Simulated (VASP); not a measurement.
# GaSb: molecular dynamics at constant enthalpy

GaSb, F-43m (no. 216), 8 atoms in the cell. PBE, molecular dynamics; PAW potentials Sb, Ga_d (PBE set).

Ensemble: NpH; Starting temperature (K): 1800; Target pressure (GPa): 2.

## Input

INCAR:
```
GGA = PE
PREC = Normal
ENCUT = 380
EDIFF = 1E-5
NELMIN = 4
NELM = 60
ALGO = Normal
LREAL = Auto
LASPH = True
ISMEAR = 0
SIGMA = 0.05
ISYM = 0
LWAVE = False
LCHARG = False
IBRION = 0
NSW = 100
POTIM = 3.0
TEBEG = 1800
ISIF = 3
MDALGO = 3
LANGEVIN_GAMMA = 0 0
LANGEVIN_GAMMA_L = 0
PMASS = 20
PSTRESS = 20
RANDOM_SEED = 953585 0 0
KPAR = 4
NCORE = 2
```

KPOINTS:
```
k-points
0
Monkhorst-Pack
  2 2 2
```

POSCAR:
```
GaSb
1.0
    6.1180000000      0.0000000000      0.0000000000
    0.0000000000      6.1180000000      0.0000000000
    0.0000000000      0.0000000000      6.1180000000
Sb Ga
4 4
Direct
    0.2500000000      0.2500000000      0.2500000000
    0.2500000000      0.7500000000      0.7500000000
    0.7500000000      0.2500000000      0.7500000000
    0.7500000000      0.7500000000      0.2500000000
    0.0000000000      0.0000000000      0.0000000000
    0.0000000000      0.5000000000      0.5000000000
    0.5000000000      0.0000000000      0.5000000000
    0.5000000000      0.5000000000      0.0000000000
```

Commands:
```
cat potpaw_PBE.64/Sb/POTCAR potpaw_PBE.64/Ga_d/POTCAR > POTCAR
mpirun -np 8 vasp_std > vasp.out
```

## Result

- Mean volume (Å³/atom): 27.990
- Mean temperature (K): 1276
- Spread of the conserved energy (meV/atom): 10.44
- Mean lengths of the cell vectors (Å): 6.030, 6.006, 6.697
- Mean pressure (GPa): 1.16
- Electronic steps per ionic step after the first: 7.2

REPORT:
```
MDALGO =   3
        LANGEVIN_GAMMA =     0.000    0.000
      LANGEVIN_GAMMA_L =     0.000
               SCALING =       0
                 CNEXP =     9.000   14.000
                 PMASS =    20.00000
   LATTICE_CONSTRAINTS =   T T T (X,Y,Z) = 9 degree(s) of freedom
           RANDOM_SEED =            953585                0                0

   original number of atomic DOF:         24
   number of independent constraints:      0
   number of active DOF:                  24

========================================
         MD step No.       1
========================================

  Atomic velocities initialized by STEP_tb

  Lattice velocities initialized by STEP_tb

   p_b>     20.000     24.467      8.682     33.149

   t_b>   1800.000   1765.265   4569.808   2530.140

  >Energies
                    E_tot             E_pot             E_kin               EPS                ES
   e_b>   -0.22258368E+02   -0.25855895E+02    0.35975268E+01    0.00000000E+00    0.00000000E+00

           RANDOM_SEED =            953585              132                0

[... steps left out ...]

========================================
         MD step No.     100
========================================

   p_b>     20.000     14.434      7.508     21.941

   t_b>   1800.000   1428.937   1740.873   1514.010

  >Energies
                    E_tot             E_pot             E_kin               EPS                ES
   e_b>   -0.22177131E+02   -0.24329855E+02    0.21527238E+01    0.00000000E+00    0.00000000E+00

           RANDOM_SEED =            953585             6666                0
```

OSZICAR:
```
N       E                     dE             d eps       ncg     rms          rms(c)
DAV:   1     0.503898373750E+03    0.50390E+03   -0.27201E+04   352   0.175E+03
DAV:   2     0.407157254635E+02   -0.46318E+03   -0.45427E+03   384   0.447E+02
DAV:   3    -0.254261991038E+02   -0.66142E+02   -0.64091E+02   392   0.140E+02
DAV:   4    -0.288844141542E+02   -0.34582E+01   -0.34379E+01   410   0.329E+01
DAV:   5    -0.289671017658E+02   -0.82688E-01   -0.82604E-01   440   0.519E+00    0.664E+00
DAV:   6    -0.287605554754E+02    0.20655E+00   -0.39607E-01   485   0.619E+00    0.396E+00
DAV:   7    -0.287051454861E+02    0.55410E-01   -0.27837E-01   368   0.259E+00    0.653E-01
DAV:   8    -0.287114307220E+02   -0.62852E-02   -0.43302E-02   359   0.201E+00    0.170E-01
DAV:   9    -0.287137827675E+02   -0.23520E-02   -0.68328E-03   424   0.103E+00    0.749E-02
DAV:  10    -0.287141610880E+02   -0.37832E-03   -0.75398E-04   397   0.531E-01    0.377E-02
DAV:  11    -0.287144392258E+02   -0.27814E-03   -0.61039E-04   400   0.172E-01    0.124E-02
DAV:  12    -0.287144568990E+02   -0.17673E-04   -0.40095E-05   391   0.915E-02    0.424E-03
[... left out ...]
DAV:   1    -0.270975997221E+02   -0.16316E+00   -0.35582E-01   408   0.762E+00    0.224E+00
DAV:   2    -0.269839737726E+02    0.11363E+00   -0.16165E-01   408   0.497E+00    0.119E+00
DAV:   3    -0.269438194724E+02    0.40154E-01   -0.64469E-02   464   0.276E+00    0.215E-01
DAV:   4    -0.269420006910E+02    0.18188E-02   -0.13647E-02   363   0.138E+00    0.747E-02
DAV:   5    -0.269420700062E+02   -0.69315E-04   -0.23008E-03   408   0.743E-01    0.478E-02
DAV:   6    -0.269420651320E+02    0.48743E-05   -0.36061E-04   424   0.257E-01    0.190E-02
DAV:   7    -0.269420664626E+02   -0.13307E-05   -0.10181E-04   322   0.918E-02    0.791E-03
DAV:   8    -0.269420658782E+02    0.58446E-06   -0.95621E-06   199   0.713E-02
    100 T=  1514. E= -.22177131E+02 F= -.24329855E+02 E0= -.24323209E+02  EK= 0.21527E+01 SP= 0.00E+00 SK= 0.00E+00
```

Limits: 300 fs of 8 atoms are too short for converged averages.

VASP 6.6.1 took 541 s on 8 cores (AMD EPYC 7R43 (Zen 3)), a shared host.
